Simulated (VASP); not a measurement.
# Lattice of YNiC2 across functionals and dispersion corrections, part 4 of 8

Aim: relax YNiC2 at several levels and hold each cell against experiment. The start is a computed cell from the Materials Project.

VASP 6.6.1, plane waves and PAW; the level of theory is named at each step.

Still holding for the runs below: A U on the itinerant d states of such a compound is hard to justify; it moves the bands at the Fermi level.

So far. Step 4 (Magnetic order: antiferromagnetic, q = (1/2, 1/2, 1/2)): The energy lies -1.2 meV an atom from the first pattern, a difference of sampling, since both runs hold the same state. The moments fall under 0.1 μB, and the mesh shows no gap.

## Step 5: Magnetic order: antiferromagnetic, q = (1/2, 1/2, 0)

Level of this step: LDA, DFT+U (Ni d 4 eV), spin-polarised from an antiferromagnetic start; plane waves and PAW (Y_sv, Ni, C) (VASP).

Next, a pattern with opposite moments, which needs a doubled cell; q is given in the reciprocal vectors of the primitive cell.

INCAR

```
SYSTEM = YNiC2
PREC = Accurate
ENCUT = 520
EDIFF = 1E-06
NELM = 100
ISMEAR = -1
SIGMA = 0.05
LREAL = .FALSE.
ALGO = Normal
GGA = CA
NBANDS = 41
ISPIN = 2
MAGMOM = 0 0 1 -1 0 0 0 0
LDAU = .TRUE.
LDAUTYPE = 2
LDAUL = -1 2 -1
LDAUU = 0 4 0
LDAUJ = 0 0 0
LDAUPRINT = 1
LASPH = .TRUE.
LMAXMIX = 4
LORBIT = 11
LWAVE = .FALSE.
LCHARG = .FALSE.
KPAR = 8
ISIF = 2
```

POSCAR

```
YNiC2
1.0
    7.2210355200      0.0000000000      0.0000000000
    3.6105177600      2.2427958100      2.9912346600
    0.0000000000     -2.2427958100      2.9912346600
Y Ni C
2 2 4
Direct
    0.9984317650      0.0031364700      0.0031364700
    0.4984317650      0.0031364700      0.0031364700
    0.9432839550      0.6134320900      0.6134320900
    0.4432839550      0.6134320900      0.6134320900
    0.0220798100      0.4558403800      0.1505910600
    0.5220798100      0.4558403800      0.1505910600
    0.1747044700      0.1505910600      0.4558403800
    0.6747044700      0.1505910600      0.4558403800
```

KPOINTS

```
Automatic mesh
0
Gamma
6 6 6
0 0 0
```

Potentials, in the order of the species: Y_sv, Ni and C (PBE family, release 64).

Run with:

```sh
> mpirun -np 8 vasp_std
```

Log:

```text
[... set-up lines as in an earlier step ...]
 entering main loop
       N       E                     dE             d eps       ncg     rms          rms(c)
DAV:   1     0.463709439575E+03    0.46371E+03   -0.26975E+04 11152   0.159E+03
DAV:   2    -0.168247511782E+02   -0.48053E+03   -0.45488E+03 11470   0.400E+02
DAV:   3    -0.723435071856E+02   -0.55519E+02   -0.53482E+02 14459   0.134E+02
DAV:   4    -0.760320784001E+02   -0.36886E+01   -0.36484E+01 15892   0.300E+01
DAV:   5    -0.762324537604E+02   -0.20038E+00   -0.20010E+00 16991   0.638E+00    0.502E+01
DAV:   6    -0.787404639224E+02   -0.25080E+01   -0.11197E+02 14290   0.137E+02    0.433E+01
DAV:   7    -0.658921773953E+02    0.12848E+02   -0.51330E+01 15058   0.111E+02    0.278E+01
DAV:   8    -0.667621054660E+02   -0.86993E+00   -0.10819E+01 17888   0.159E+01    0.218E+01
DAV:   9    -0.666419267633E+02    0.12018E+00   -0.53322E+00 14794   0.321E+01    0.846E+00
DAV:  10    -0.663274339084E+02    0.31449E+00   -0.12711E+00 13663   0.185E+01    0.270E+00
DAV:  11    -0.663351848118E+02   -0.77509E-02   -0.95994E-02 16750   0.200E+00    0.162E+00
DAV:  12    -0.663369436354E+02   -0.17588E-02   -0.10508E-02 15958   0.116E+00    0.712E-01
DAV:  13    -0.663356266170E+02    0.13170E-02   -0.31464E-03 16863   0.800E-01    0.300E-01
DAV:  14    -0.663356662150E+02   -0.39598E-04   -0.38737E-04 16289   0.135E-01    0.190E-01
DAV:  15    -0.663356297113E+02    0.36504E-04   -0.49295E-05 17365   0.854E-02    0.927E-02
DAV:  16    -0.663356123790E+02    0.17332E-04   -0.80380E-05 14481   0.122E-01    0.111E-02
DAV:  17    -0.663356144956E+02   -0.21166E-05   -0.19216E-05 12488   0.223E-02    0.104E-02
DAV:  18    -0.663356143713E+02    0.12427E-06   -0.52375E-07  8262   0.648E-03
   1 F= -.66335614E+02 E0= -.66325815E+02  d E =-.195984E-01  mag=     0.0000
```

Wall time 1.9 min (8 MPI ranks of AMD EPYC 7R43, shared host); peak memory 4 GiB.

OUTCAR, selected parts (step 5):

```text
   k-points           NKPTS =     68   k-points in BZ     NKDIM =     68   number of bands    NBANDS=     41

   ENCUT  =  520.0 eV  38.22 Ry    6.18 a.u.  13.43  9.66  6.95*2*pi/ulx,y,z

   NELECT =      58.0000    total number of electrons

atom =   3  type =  2  l = 2

 onsite density matrix

spin component  1

  0.8787  0.0000  0.0000 -0.0001 -0.0000
  0.0000  0.7633  0.0005  0.0000 -0.0000
  0.0000  0.0005  0.8916  0.0000  0.0170
 -0.0001  0.0000  0.0000  0.9289  0.0000
 -0.0000 -0.0000  0.0170  0.0000  0.8866

spin component  2

  0.8788  0.0000  0.0000 -0.0001 -0.0000
  0.0000  0.7633  0.0005  0.0000 -0.0000
  0.0000  0.0005  0.8916  0.0000  0.0170
 -0.0001  0.0000  0.0000  0.9289  0.0000
 -0.0000 -0.0000  0.0170  0.0000  0.8866

 occupancies and eigenvectors

  o =  0.7633  v = -0.0000 -1.0000  0.0038 -0.0000 -0.0008  0.0000  0.0000  0.0000  0.0000  0.0000      0.0000  0.0000  0.0000  0.0000  0.0000  0.0000  0.0000  0.0000  0.0000  0.0000
  o =  0.7633  v =  0.0000  0.0000  0.0000  0.0000  0.0000 -0.0000  1.0000 -0.0039 -0.0000  0.0008      0.0000  0.0000  0.0000  0.0000  0.0000  0.0000  0.0000  0.0000  0.0000  0.0000
  o =  0.8720  v =  0.0000 -0.0031 -0.6537 -0.0000  0.7567  0.0000  0.0000  0.0000  0.0000  0.0000      0.0000  0.0000  0.0000  0.0000  0.0000  0.0000  0.0000  0.0000  0.0000  0.0000
  o =  0.8720  v =  0.0000  0.0000  0.0000  0.0000  0.0000  0.0000 -0.0031 -0.6537  0.0000  0.7568      0.0000  0.0000  0.0000  0.0000  0.0000  0.0000  0.0000  0.0000  0.0000  0.0000
  o =  0.8787  v =  1.0000 -0.0000  0.0000  0.0027 -0.0000  0.0000  0.0000  0.0000  0.0000  0.0000      0.0000  0.0000  0.0000  0.0000  0.0000  0.0000  0.0000  0.0000  0.0000  0.0000
  o =  0.8788  v =  0.0000  0.0000  0.0000  0.0000  0.0000  1.0000  0.0000  0.0000  0.0026 -0.0000      0.0000  0.0000  0.0000  0.0000  0.0000  0.0000  0.0000  0.0000  0.0000  0.0000
  o =  0.9063  v =  0.0000 -0.0024 -0.7567 -0.0000 -0.6537  0.0000  0.0000  0.0000  0.0000  0.0000      0.0000  0.0000  0.0000  0.0000  0.0000  0.0000  0.0000  0.0000  0.0000  0.0000
  o =  0.9063  v =  0.0000  0.0000  0.0000  0.0000  0.0000 -0.0000  0.0024  0.7568 -0.0000  0.6537      0.0000  0.0000  0.0000  0.0000  0.0000  0.0000  0.0000  0.0000  0.0000  0.0000
  o =  0.9289  v = -0.0027 -0.0000 -0.0000  1.0000  0.0000  0.0000  0.0000  0.0000  0.0000  0.0000      0.0000  0.0000  0.0000  0.0000  0.0000  0.0000  0.0000  0.0000  0.0000  0.0000
  o =  0.9289  v =  0.0000  0.0000  0.0000  0.0000  0.0000 -0.0026  0.0000  0.0000  1.0000  0.0000      0.0000  0.0000  0.0000  0.0000  0.0000  0.0000  0.0000  0.0000  0.0000  0.0000

atom =   4  type =  2  l = 2

 onsite density matrix

spin component  1

spin component  2

 occupancies and eigenvectors

  o =  0.7633  v =  0.0000  0.0000  0.0000  0.0000  0.0000 -0.0000 -1.0000  0.0038 -0.0000 -0.0008      0.0000  0.0000  0.0000  0.0000  0.0000  0.0000  0.0000  0.0000  0.0000  0.0000
  o =  0.7633  v = -0.0000 -1.0000  0.0039 -0.0000 -0.0008  0.0000  0.0000  0.0000  0.0000  0.0000      0.0000  0.0000  0.0000  0.0000  0.0000  0.0000  0.0000  0.0000  0.0000  0.0000
  o =  0.8720  v =  0.0000  0.0000  0.0000  0.0000  0.0000  0.0000 -0.0031 -0.6537 -0.0000  0.7567      0.0000  0.0000  0.0000  0.0000  0.0000  0.0000  0.0000  0.0000  0.0000  0.0000
  o =  0.8720  v =  0.0000 -0.0031 -0.6537  0.0000  0.7568  0.0000  0.0000  0.0000  0.0000  0.0000      0.0000  0.0000  0.0000  0.0000  0.0000  0.0000  0.0000  0.0000  0.0000  0.0000
  o =  0.8787  v =  0.0000  0.0000  0.0000  0.0000  0.0000  1.0000 -0.0000  0.0000  0.0027 -0.0000      0.0000  0.0000  0.0000  0.0000  0.0000  0.0000  0.0000  0.0000  0.0000  0.0000
  o =  0.8788  v =  1.0000 -0.0000  0.0000  0.0026 -0.0000  0.0000  0.0000  0.0000  0.0000  0.0000      0.0000  0.0000  0.0000  0.0000  0.0000  0.0000  0.0000  0.0000  0.0000  0.0000
  o =  0.9063  v =  0.0000  0.0000  0.0000  0.0000  0.0000  0.0000 -0.0024 -0.7567 -0.0000 -0.6537      0.0000  0.0000  0.0000  0.0000  0.0000  0.0000  0.0000  0.0000  0.0000  0.0000
  o =  0.9063  v =  0.0000 -0.0024 -0.7568 -0.0000 -0.6537  0.0000  0.0000  0.0000  0.0000  0.0000      0.0000  0.0000  0.0000  0.0000  0.0000  0.0000  0.0000  0.0000  0.0000  0.0000
  o =  0.9289  v =  0.0000  0.0000  0.0000  0.0000  0.0000 -0.0027 -0.0000 -0.0000  1.0000  0.0000      0.0000  0.0000  0.0000  0.0000  0.0000  0.0000  0.0000  0.0000  0.0000  0.0000
  o =  0.9289  v = -0.0026 -0.0000 -0.0000  1.0000  0.0000  0.0000  0.0000  0.0000  0.0000  0.0000      0.0000  0.0000  0.0000  0.0000  0.0000  0.0000  0.0000  0.0000  0.0000  0.0000

 E-fermi :   6.4296

 spin component 1
 k-point     1 :       0.0000    0.0000    0.0000
  band No.  band energies     occupation
    ...
     25       4.1561      1.00000
     26       4.5228      1.00000
     27       4.8884      1.00000
     28       5.0021      1.00000
     29       5.2850      1.00000
     30       6.7788      0.00093
     31       6.9927      0.00001
     32       8.3993      0.00000
     33       8.9980      0.00000
     34       9.2473      0.00000
    ...

 k-point     2 :       0.1667   -0.0000   -0.0000
  band No.  band energies     occupation
    ...
     25       4.1078      1.00000
     26       4.2700      1.00000
     27       4.9460      1.00000
     28       4.9756      1.00000
     29       5.4113      1.00000
     30       6.8153      0.00045
     31       7.1639      0.00000
     32       8.1789      0.00000
     33       8.6686      0.00000
     34       9.2738      0.00000
    ...

  Total       -5.2929861     -6.4436240     -7.1563569      0.0000000      0.0018160      0.0000000
  in kB      -87.5269183   -106.5543240   -118.3403573      0.0000000      0.0300303      0.0000000
  external PRESSURE =    -104.1405332 kB  Pullay stress =       0.0000000 kB

 POSITION                                       TOTAL-FORCE (eV/Angst)
 -----------------------------------------------------------------------------------
      7.22104      0.00000      0.01876        -0.000000      0.001741      0.003454
      3.61052      0.00000      0.01876        -0.000000      0.001741      0.003454
      9.02629      0.00000      3.66984        -0.000000      0.004962     -0.123777
      5.41578      0.00000      3.66984        -0.000000      0.004962     -0.123777
      1.80526      0.68461      1.81398         0.000000     -0.126444      0.059120
      5.41578      0.68461      1.81398         0.000000     -0.126444      0.059120
      1.80526     -0.68461      1.81398         0.000000      0.119741      0.061203
      5.41578     -0.68461      1.81398         0.000000      0.119741      0.061203
 -----------------------------------------------------------------------------------
    total drift:                                0.000045      0.000816      0.000741

  FREE ENERGIE OF THE ION-ELECTRON SYSTEM (eV)
  ---------------------------------------------------
  free  energy   TOTEN  =       -66.3356143713 eV

  energy  without entropy=      -66.3160159446  energy(sigma->0) =      -66.32581516

 magnetization (x)
# of ion       s       p       d       f       tot
--------------------------------------------------
    1        0.000   0.000   0.000   0.000   0.000
    2        0.000   0.000   0.000   0.000   0.000
    3        0.000   0.000   0.000   0.000   0.000
    4       -0.000  -0.000  -0.000   0.000  -0.000
    5       -0.000  -0.000   0.000   0.000  -0.000
    6        0.000   0.000   0.000   0.000   0.000
    7        0.000   0.000   0.000   0.000   0.000
    8       -0.000  -0.000   0.000   0.000  -0.000
--------------------------------------------------
tot          0.000   0.000   0.000   0.000   0.000

[... 1 part as in an earlier step ...]

[... 14 further parts left out ...]
```

Numbers from this step:

- irreducible k-points: 68
- symmetry operations: 2
- free energy (TOTEN): -66.3356 eV
- energy at zero smearing: -66.3258 eV
- pressure: -10.41 GPa

Force by atom:

| atom | x (eV/Å) | y (eV/Å) | z (eV/Å) | size |
| --- | --- | --- | --- | --- |
| Y1 | 0.000 | 0.002 | 0.003 | 0.004 |
| Y2 | 0.000 | 0.002 | 0.003 | 0.004 |
| Ni3 | 0.000 | 0.005 | -0.124 | 0.124 |
| Ni4 | 0.000 | 0.005 | -0.124 | 0.124 |
| C5 | 0.000 | -0.126 | 0.059 | 0.140 |
| C6 | 0.000 | -0.126 | 0.059 | 0.140 |
| C7 | 0.000 | 0.120 | 0.061 | 0.134 |
| C8 | 0.000 | 0.120 | 0.061 | 0.134 |

The energy lies -0.3 meV an atom from the first pattern, a difference of sampling, since both runs hold the same state. The moments fall under 0.1 μB, and the mesh shows no gap.

## Step 6: The orders side by side

This step: collinear orders at LDA, DFT+U (Ni d 4 eV); plane waves and PAW (VASP 6.6.1).

Derived from the runs above.

Patterns, by row:

| start | atoms | energy less that of the first (meV/atom) | largest site moment (μB) | end state |
| --- | --- | --- | --- | --- |
| ferromagnetic | 4 | 0 | 0 | non-magnetic |
| antiferromagnetic, q = (0, 0, 1/2) | 8 | 0 | 0 | non-magnetic |
| antiferromagnetic, q = (1/2, 1/2, 1/2) | 8 | -1.2 | 0 | non-magnetic |
| antiferromagnetic, q = (1/2, 1/2, 0) | 8 | -0.3 | 0 | non-magnetic |

All patterns lost their moments. Runs that ended non-magnetic differ by up to 1.2 meV an atom among themselves, which is the error from the unlike meshes of the cells. The session goes on with moments started at or near zero.

[end of part 4 of 8]

[Lines on the potential files, build, host, timing and source positions are cut from VASP's logs without a mark.]

[Logs are printed without paths, hosts, clocks, repeated set-up lines and the standing remarks that a program may print on its own settings, such as how far it seeks lower states.]

[Hosts, paths, dates, database ids (printed as entryN), source tags and the programs' standing remarks are cut or masked in the printed files.]

[A measured line is paired with the nearest computed mode of its activity, which favours agreement.]

[In band tables of VASP the shares of atoms and orbitals are scaled to a sum of 1 inside the atoms' spheres.]
